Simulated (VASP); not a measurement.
# NbAu2 (P6/mmm) in VASP: notebook, part 4 of 7

VASP 6.6.1. Earlier steps stand in the parts before.

### 49 Equation of state, LDA, 16.19 Å³/atom

INCAR reads:

```
PREC = Accurate
ENCUT = 400
EDIFF = 1E-6
ISMEAR = 1
SIGMA = 0.1
LREAL = Auto
LASPH = T
NELM = 100
ALGO = Normal
ISIF = 2
LWAVE = F
LCHARG = F
ADDGRID = F
```

KPOINTS reads:

```
Automatic mesh
0
Gamma
  3 3 4
```

POSCAR reads:

```
NbAu2
1.0
    4.5634311595      0.0000000000      0.0000000000
   -2.2817155798      3.9520473125      0.0000000000
    0.0000000000      0.0000000000      2.6925233740
Au Nb
2 1
Direct
    0.6666666667      0.3333333333      0.5000000000
    0.3333333333      0.6666666667      0.5000000000
    0.0000000000      0.0000000000      0.0000000000
```

The run is started by

```console
cat potpaw_LDA.64/Au/POTCAR potpaw_LDA.64/Nb_sv/POTCAR > POTCAR
mpirun -np 1 vasp_std > vasp.out
```

Wall time 6.5 s (1 thread of Intel Xeon 6975P-C (Granite Rapids), shared host); peak memory 0.13 GiB.

The run converged, but some of its settings lie outside the range that counts as converged, so its numbers aren't taken as properties of the crystal.

Results:

| Property | Result |
| --- | --- |
| Free energy | -20.2930 eV |
| Pressure | 6.4 GPa |
| Band gap on the k mesh | none (metal or under the smearing width) |

Caveat: the k mesh is coarse (spacing up to 0.58 Å⁻¹), so the values aren't converged.

### 50 Equation of state, LDA, 17.19 Å³/atom

INCAR is that of step 49.

KPOINTS is that of step 49.

POSCAR reads:

```
NbAu2
1.0
    4.6556465330      0.0000000000      0.0000000000
   -2.3278232665      4.0319081685      0.0000000000
    0.0000000000      0.0000000000      2.7469324446
Au Nb
2 1
Direct
    0.6666666667      0.3333333333      0.5000000000
    0.3333333333      0.6666666667      0.5000000000
    0.0000000000      0.0000000000      0.0000000000
```

The run is started by

```console
cat potpaw_LDA.64/Au/POTCAR potpaw_LDA.64/Nb_sv/POTCAR > POTCAR
mpirun -np 1 vasp_std > vasp.out
```

Wall time 6.3 s (1 thread of Intel Xeon 6975P-C (Granite Rapids), shared host); peak memory 0.13 GiB.

These settings aren't checked as converged: the numbers below hold their error.

Results:

| Item | Value |
| --- | --- |
| Free energy | -20.2906 eV |
| Pressure | -6.5 GPa |
| Band gap on the k mesh | none (metal or under the smearing width) |

Caveat: the k mesh is coarse (spacing up to 0.57 Å⁻¹), so the values aren't converged.

### 51 Equation of state, LDA, 16.19 Å³/atom

Changes to INCAR since step 50:

```diff
@@ -2,6 +2,6 @@
 ENCUT = 400
-EDIFF = 1E-6
+EDIFF = 0.01
 ISMEAR = 1
 SIGMA = 0.1
-LREAL = Auto
+LREAL = F
 LASPH = T
```

KPOINTS is that of step 50.

POSCAR reads:

```
NbAu2
1.0
    4.5634311595      0.0000000000      0.0000000000
   -2.2817155798      3.9520473125      0.0000000000
    0.0000000000      0.0000000000      2.6925233740
Au Nb
2 1
Direct
    0.6666666667      0.3333333333      0.5000000000
    0.3333333333      0.6666666667      0.5000000000
    0.0000000000      0.0000000000      0.0000000000
```

Potentials or basis: VASP PAW LDA potentials, release 64 (Au, Nb_sv).

The run is started by

```console
cat potpaw_LDA.64/Au/POTCAR potpaw_LDA.64/Nb_sv/POTCAR > POTCAR
mpirun -np 1 vasp_std > vasp.out
```

Run time: 3.2 s. Hardware: 1 thread of Intel Xeon 6975P-C (Granite Rapids), shared host; peak memory 0.13 GiB.

The run converged, but some of its settings lie outside the range that counts as converged, so its numbers aren't taken as properties of the crystal.

Results:

* Free energy: -20.2917 eV
* Pressure: 6.1 GPa
* Band gap on the k mesh: none (metal or under the smearing width)

Caveat: the k mesh is coarse (spacing up to 0.58 Å⁻¹), so the values aren't converged.

### 52 Equation of state, LDA, 17.19 Å³/atom

INCAR is that of step 51.

KPOINTS is that of step 51.

POSCAR reads:

```
NbAu2
1.0
    4.6556465330      0.0000000000      0.0000000000
   -2.3278232665      4.0319081685      0.0000000000
    0.0000000000      0.0000000000      2.7469324446
Au Nb
2 1
Direct
    0.6666666667      0.3333333333      0.5000000000
    0.3333333333      0.6666666667      0.5000000000
    0.0000000000      0.0000000000      0.0000000000
```

The run is started by

```console
cat potpaw_LDA.64/Au/POTCAR potpaw_LDA.64/Nb_sv/POTCAR > POTCAR
mpirun -np 1 vasp_std > vasp.out
```

It took 3 s on 1 thread of Intel Xeon 6975P-C (Granite Rapids), shared host; peak memory 0.13 GiB.

The run converged, but some of its settings lie outside the range that counts as converged, so its numbers aren't taken as properties of the crystal.

Results:

```
Free energy            : -20.2890 eV
Pressure               : -6.8 GPa
Band gap on the k mesh : none (metal or under the smearing width)
```

Caveat: the k mesh is coarse (spacing up to 0.57 Å⁻¹), so the values aren't converged.

### 53 Equation of state, LDA, 16.19 Å³/atom

Changes to INCAR since step 52:

```diff
@@ -2,3 +2,3 @@
 ENCUT = 400
-EDIFF = 0.01
+EDIFF = 0.001
 ISMEAR = 1
```

KPOINTS is that of step 52.

POSCAR reads:

```
NbAu2
1.0
    4.5634311595      0.0000000000      0.0000000000
   -2.2817155798      3.9520473125      0.0000000000
    0.0000000000      0.0000000000      2.6925233740
Au Nb
2 1
Direct
    0.6666666667      0.3333333333      0.5000000000
    0.3333333333      0.6666666667      0.5000000000
    0.0000000000      0.0000000000      0.0000000000
```

The run is started by

```console
cat potpaw_LDA.64/Au/POTCAR potpaw_LDA.64/Nb_sv/POTCAR > POTCAR
mpirun -np 1 vasp_std > vasp.out
```

Wall time 3.3 s (1 thread of Intel Xeon 6975P-C (Granite Rapids), shared host); peak memory 0.13 GiB.

These settings aren't checked as converged: the numbers below hold their error.

What came out:

```yaml
Free_energy: -20.2921 eV
Pressure: 6.0 GPa
Band_gap_on_the_k_mesh: none (metal or under the smearing width)
```

Caveat: the k mesh is coarse (spacing up to 0.58 Å⁻¹), so the values aren't converged.

### 54 Equation of state, LDA, 17.19 Å³/atom

INCAR is that of step 53.

KPOINTS is that of step 53.

POSCAR reads:

```
NbAu2
1.0
    4.6556465330      0.0000000000      0.0000000000
   -2.3278232665      4.0319081685      0.0000000000
    0.0000000000      0.0000000000      2.7469324446
Au Nb
2 1
Direct
    0.6666666667      0.3333333333      0.5000000000
    0.3333333333      0.6666666667      0.5000000000
    0.0000000000      0.0000000000      0.0000000000
```

Potentials or basis: VASP PAW LDA potentials, release 64 (Au, Nb_sv).

The run is started by

```console
cat potpaw_LDA.64/Au/POTCAR potpaw_LDA.64/Nb_sv/POTCAR > POTCAR
mpirun -np 1 vasp_std > vasp.out
```

It took 3.1 s on 1 thread of Intel Xeon 6975P-C (Granite Rapids), shared host; peak memory 0.13 GiB.

The run converged, but some of its settings lie outside the range that counts as converged, so its numbers aren't taken as properties of the crystal.

What came out:

- Free energy: -20.2891 eV
- Pressure: -6.5 GPa
- Band gap on the k mesh: none (metal or under the smearing width)

Caveat: the k mesh is coarse (spacing up to 0.57 Å⁻¹), so the values aren't converged.

### 55 Equation of state, LDA, 16.19 Å³/atom

Changes to INCAR since step 54:

```diff
@@ -2,3 +2,3 @@
 ENCUT = 400
-EDIFF = 0.001
+EDIFF = 1E-4
 ISMEAR = 1
```

KPOINTS is that of step 54.

POSCAR reads:

```
NbAu2
1.0
    4.5634311595      0.0000000000      0.0000000000
   -2.2817155798      3.9520473125      0.0000000000
    0.0000000000      0.0000000000      2.6925233740
Au Nb
2 1
Direct
    0.6666666667      0.3333333333      0.5000000000
    0.3333333333      0.6666666667      0.5000000000
    0.0000000000      0.0000000000      0.0000000000
```

The run is started by

```console
cat potpaw_LDA.64/Au/POTCAR potpaw_LDA.64/Nb_sv/POTCAR > POTCAR
mpirun -np 1 vasp_std > vasp.out
```

It took 3.6 s on 1 thread of Intel Xeon 6975P-C (Granite Rapids), shared host; peak memory 0.12 GiB.

The run converged, but some of its settings lie outside the range that counts as converged, so its numbers aren't taken as properties of the crystal.

What came out:

```yaml
Free_energy: -20.2921 eV
Pressure: 6.1 GPa
Band_gap_on_the_k_mesh: none (metal or under the smearing width)
```

Caveat: the k mesh is coarse (spacing up to 0.58 Å⁻¹), so the values aren't converged.

### 56 Equation of state, LDA, 17.19 Å³/atom

INCAR is that of step 55.

KPOINTS is that of step 55.

POSCAR reads:

```
NbAu2
1.0
    4.6556465330      0.0000000000      0.0000000000
   -2.3278232665      4.0319081685      0.0000000000
    0.0000000000      0.0000000000      2.7469324446
Au Nb
2 1
Direct
    0.6666666667      0.3333333333      0.5000000000
    0.3333333333      0.6666666667      0.5000000000
    0.0000000000      0.0000000000      0.0000000000
```

The run is started by

```console
cat potpaw_LDA.64/Au/POTCAR potpaw_LDA.64/Nb_sv/POTCAR > POTCAR
mpirun -np 1 vasp_std > vasp.out
```

It took 3.6 s on 1 thread of Intel Xeon 6975P-C (Granite Rapids), shared host; peak memory 0.13 GiB.

The run converged, but some of its settings lie outside the range that counts as converged, so its numbers aren't taken as properties of the crystal.

Results:

```
Free energy            : -20.2892 eV
Pressure               : -6.8 GPa
Band gap on the k mesh : none (metal or under the smearing width)
```

Caveat: the k mesh is coarse (spacing up to 0.57 Å⁻¹), so the values aren't converged.

### 57 Equation of state, LDA, 16.19 Å³/atom

Changes to INCAR since step 56:

```diff
@@ -2,3 +2,3 @@
 ENCUT = 400
-EDIFF = 1E-4
+EDIFF = 1E-5
 ISMEAR = 1
```

KPOINTS is that of step 56.

POSCAR reads:

```
NbAu2
1.0
    4.5634311595      0.0000000000      0.0000000000
   -2.2817155798      3.9520473125      0.0000000000
    0.0000000000      0.0000000000      2.6925233740
Au Nb
2 1
Direct
    0.6666666667      0.3333333333      0.5000000000
    0.3333333333      0.6666666667      0.5000000000
    0.0000000000      0.0000000000      0.0000000000
```

Potentials or basis: VASP PAW LDA potentials, release 64 (Au, Nb_sv).

The run is started by

```console
cat potpaw_LDA.64/Au/POTCAR potpaw_LDA.64/Nb_sv/POTCAR > POTCAR
mpirun -np 1 vasp_std > vasp.out
```

Wall time 3.8 s (1 thread of Intel Xeon 6975P-C (Granite Rapids), shared host); peak memory 0.13 GiB.

The run converged, but some of its settings lie outside the range that counts as converged, so its numbers aren't taken as properties of the crystal.

What came out:

```
Free energy            : -20.2921 eV
Pressure               : 6.4 GPa
Band gap on the k mesh : none (metal or under the smearing width)
```

Caveat: the k mesh is coarse (spacing up to 0.58 Å⁻¹), so the values aren't converged.

### 58 Equation of state, LDA, 17.19 Å³/atom

INCAR is that of step 57.

KPOINTS is that of step 57.

POSCAR reads:

```
NbAu2
1.0
    4.6556465330      0.0000000000      0.0000000000
   -2.3278232665      4.0319081685      0.0000000000
    0.0000000000      0.0000000000      2.7469324446
Au Nb
2 1
Direct
    0.6666666667      0.3333333333      0.5000000000
    0.3333333333      0.6666666667      0.5000000000
    0.0000000000      0.0000000000      0.0000000000
```

The run is started by

```console
cat potpaw_LDA.64/Au/POTCAR potpaw_LDA.64/Nb_sv/POTCAR > POTCAR
mpirun -np 1 vasp_std > vasp.out
```

Wall time 3.6 s (1 thread of Intel Xeon 6975P-C (Granite Rapids), shared host); peak memory 0.13 GiB.

These settings aren't checked as converged: the numbers below hold their error.

What came out:

* Free energy: -20.2892 eV
* Pressure: -6.5 GPa
* Band gap on the k mesh: none (metal or under the smearing width)

Caveat: the k mesh is coarse (spacing up to 0.57 Å⁻¹), so the values aren't converged.

### 59 Equation of state, LDA, 16.19 Å³/atom

INCAR reads:

```
PREC = Accurate
ENCUT = 400
EDIFF = 1E-6
ISMEAR = 1
SIGMA = 0.1
LREAL = F
LASPH = T
NELM = 100
ALGO = Normal
ISIF = 2
LWAVE = F
LCHARG = F
ADDGRID = T
```

KPOINTS is that of step 58.

POSCAR reads:

```
NbAu2
1.0
    4.5634311595      0.0000000000      0.0000000000
   -2.2817155798      3.9520473125      0.0000000000
    0.0000000000      0.0000000000      2.6925233740
Au Nb
2 1
Direct
    0.6666666667      0.3333333333      0.5000000000
    0.3333333333      0.6666666667      0.5000000000
    0.0000000000      0.0000000000      0.0000000000
```

The run is started by

```console
cat potpaw_LDA.64/Au/POTCAR potpaw_LDA.64/Nb_sv/POTCAR > POTCAR
mpirun -np 1 vasp_std > vasp.out
```

Run time: 7.4 s. Hardware: 1 thread of Intel Xeon 6975P-C (Granite Rapids), shared host; peak memory 0.19 GiB.

These settings aren't checked as converged: the numbers below hold their error.

What came out:

```yaml
Free_energy: -20.2920 eV
Pressure: 6.4 GPa
Band_gap_on_the_k_mesh: none (metal or under the smearing width)
```

Caveat: the k mesh is coarse (spacing up to 0.58 Å⁻¹), so the values aren't converged.

### 60 Equation of state, LDA, 17.19 Å³/atom

INCAR is that of step 59.

KPOINTS is that of step 59.

POSCAR reads:

```
NbAu2
1.0
    4.6556465330      0.0000000000      0.0000000000
   -2.3278232665      4.0319081685      0.0000000000
    0.0000000000      0.0000000000      2.7469324446
Au Nb
2 1
Direct
    0.6666666667      0.3333333333      0.5000000000
    0.3333333333      0.6666666667      0.5000000000
    0.0000000000      0.0000000000      0.0000000000
```

Potentials or basis: VASP PAW LDA potentials, release 64 (Au, Nb_sv).

The run is started by

```console
cat potpaw_LDA.64/Au/POTCAR potpaw_LDA.64/Nb_sv/POTCAR > POTCAR
mpirun -np 1 vasp_std > vasp.out
```

Run time: 6.6 s. Hardware: 1 thread of Intel Xeon 6975P-C (Granite Rapids), shared host; peak memory 0.18 GiB.

These settings aren't checked as converged: the numbers below hold their error.

What came out:

| Quantity | Value |
| --- | --- |
| Free energy | -20.2892 eV |
| Pressure | -6.5 GPa |
| Band gap on the k mesh | none (metal or under the smearing width) |

Caveat: the k mesh is coarse (spacing up to 0.57 Å⁻¹), so the values aren't converged.

### 61 Equation of state, LDA, 16.19 Å³/atom

Changes to INCAR since step 60:

```diff
@@ -6,3 +6,3 @@
 LREAL = F
-LASPH = T
+LASPH = F
 NELM = 100
@@ -12,2 +12,2 @@
 LCHARG = F
-ADDGRID = T
+ADDGRID = F
```

KPOINTS is that of step 60.

POSCAR reads:

```
NbAu2
1.0
    4.5634311595      0.0000000000      0.0000000000
   -2.2817155798      3.9520473125      0.0000000000
    0.0000000000      0.0000000000      2.6925233740
Au Nb
2 1
Direct
    0.6666666667      0.3333333333      0.5000000000
    0.3333333333      0.6666666667      0.5000000000
    0.0000000000      0.0000000000      0.0000000000
```

The run is started by

```console
cat potpaw_LDA.64/Au/POTCAR potpaw_LDA.64/Nb_sv/POTCAR > POTCAR
mpirun -np 1 vasp_std > vasp.out
```

Wall time 3.7 s (1 thread of Intel Xeon 6975P-C (Granite Rapids), shared host); peak memory 0.13 GiB.

The run converged, but some of its settings lie outside the range that counts as converged, so its numbers aren't taken as properties of the crystal.

What came out:

```
Free energy            : -20.2920 eV
Pressure               : 6.4 GPa
Band gap on the k mesh : none (metal or under the smearing width)
```

Caveat: the k mesh is coarse (spacing up to 0.58 Å⁻¹), so the values aren't converged.

### 62 Equation of state, LDA, 17.19 Å³/atom

INCAR is that of step 61.

KPOINTS is that of step 61.

POSCAR reads:

```
NbAu2
1.0
    4.6556465330      0.0000000000      0.0000000000
   -2.3278232665      4.0319081685      0.0000000000
    0.0000000000      0.0000000000      2.7469324446
Au Nb
2 1
Direct
    0.6666666667      0.3333333333      0.5000000000
    0.3333333333      0.6666666667      0.5000000000
    0.0000000000      0.0000000000      0.0000000000
```

The run is started by

```console
cat potpaw_LDA.64/Au/POTCAR potpaw_LDA.64/Nb_sv/POTCAR > POTCAR
mpirun -np 1 vasp_std > vasp.out
```

Wall time 3.5 s (1 thread of Intel Xeon 6975P-C (Granite Rapids), shared host); peak memory 0.13 GiB.

The run converged, but some of its settings lie outside the range that counts as converged, so its numbers aren't taken as properties of the crystal.

Results:

```yaml
Free_energy: -20.2891 eV
Pressure: -6.5 GPa
Band_gap_on_the_k_mesh: none (metal or under the smearing width)
```

Caveat: the k mesh is coarse (spacing up to 0.57 Å⁻¹), so the values aren't converged.

### 63 Equation of state, LDA, 16.19 Å³/atom

INCAR reads:

```
PREC = Normal
ENCUT = 400
EDIFF = 1E-4
ISMEAR = 1
SIGMA = 0.1
LREAL = Auto
LASPH = T
NELM = 100
ALGO = Normal
ISIF = 2
LWAVE = F
LCHARG = F
ADDGRID = F
```

KPOINTS is that of step 62.

POSCAR reads:

```
NbAu2
1.0
    4.5634311595      0.0000000000      0.0000000000
   -2.2817155798      3.9520473125      0.0000000000
    0.0000000000      0.0000000000      2.6925233740
Au Nb
2 1
Direct
    0.6666666667      0.3333333333      0.5000000000
    0.3333333333      0.6666666667      0.5000000000
    0.0000000000      0.0000000000      0.0000000000
```

Potentials or basis: VASP PAW LDA potentials, release 64 (Au, Nb_sv).

The run is started by

```console
cat potpaw_LDA.64/Au/POTCAR potpaw_LDA.64/Nb_sv/POTCAR > POTCAR
mpirun -np 1 vasp_std > vasp.out
```

It took 2.8 s on 1 thread of Intel Xeon 6975P-C (Granite Rapids), shared host; peak memory 0.12 GiB.

The run converged, but some of its settings lie outside the range that counts as converged, so its numbers aren't taken as properties of the crystal.

What came out:

```
Free energy            : -20.2928 eV
Pressure               : 6.0 GPa
Band gap on the k mesh : none (metal or under the smearing width)
```

Caveat: the k mesh is coarse (spacing up to 0.58 Å⁻¹), so the values aren't converged.

### 64 Equation of state, LDA, 17.19 Å³/atom

INCAR is that of step 63.

KPOINTS is that of step 63.

POSCAR reads:

```
NbAu2
1.0
    4.6556465330      0.0000000000      0.0000000000
   -2.3278232665      4.0319081685      0.0000000000
    0.0000000000      0.0000000000      2.7469324446
Au Nb
2 1
Direct
    0.6666666667      0.3333333333      0.5000000000
    0.3333333333      0.6666666667      0.5000000000
    0.0000000000      0.0000000000      0.0000000000
```

The run is started by

```console
cat potpaw_LDA.64/Au/POTCAR potpaw_LDA.64/Nb_sv/POTCAR > POTCAR
mpirun -np 1 vasp_std > vasp.out
```

Run time: 2.7 s. Hardware: 1 thread of Intel Xeon 6975P-C (Granite Rapids), shared host; peak memory 0.11 GiB.

The run converged, but some of its settings lie outside the range that counts as converged, so its numbers aren't taken as properties of the crystal.

What came out:

| Item | Value |
| --- | --- |
| Free energy | -20.2893 eV |
| Pressure | -6.7 GPa |
| Band gap on the k mesh | none (metal or under the smearing width) |

Caveat: the k mesh is coarse (spacing up to 0.57 Å⁻¹), so the values aren't converged.

### 65 Equation of state, LDA, 16.19 Å³/atom

INCAR reads:

```
PREC = Accurate
ENCUT = 500
EDIFF = 1E-6
ISMEAR = 1
SIGMA = 0.1
LREAL = F
LASPH = T
NELM = 100
ALGO = Normal
ISIF = 2
LWAVE = F
LCHARG = F
ADDGRID = F
```

KPOINTS is that of step 64.

POSCAR reads:

```
NbAu2
1.0
    4.5634311595      0.0000000000      0.0000000000
   -2.2817155798      3.9520473125      0.0000000000
    0.0000000000      0.0000000000      2.6925233740
Au Nb
2 1
Direct
    0.6666666667      0.3333333333      0.5000000000
    0.3333333333      0.6666666667      0.5000000000
    0.0000000000      0.0000000000      0.0000000000
```

The run is started by

```console
cat potpaw_LDA.64/Au/POTCAR potpaw_LDA.64/Nb_sv/POTCAR > POTCAR
mpirun -np 1 vasp_std > vasp.out
```

It took 4.4 s on 1 thread of Intel Xeon 6975P-C (Granite Rapids), shared host; peak memory 0.15 GiB.

These settings aren't checked as converged: the numbers below hold their error.

What came out:

```yaml
Free_energy: -20.2913 eV
Pressure: 6.5 GPa
Band_gap_on_the_k_mesh: none (metal or under the smearing width)
```

Caveat: the k mesh is coarse (spacing up to 0.58 Å⁻¹), so the values aren't converged.

(Continued in part 5 of 7.)
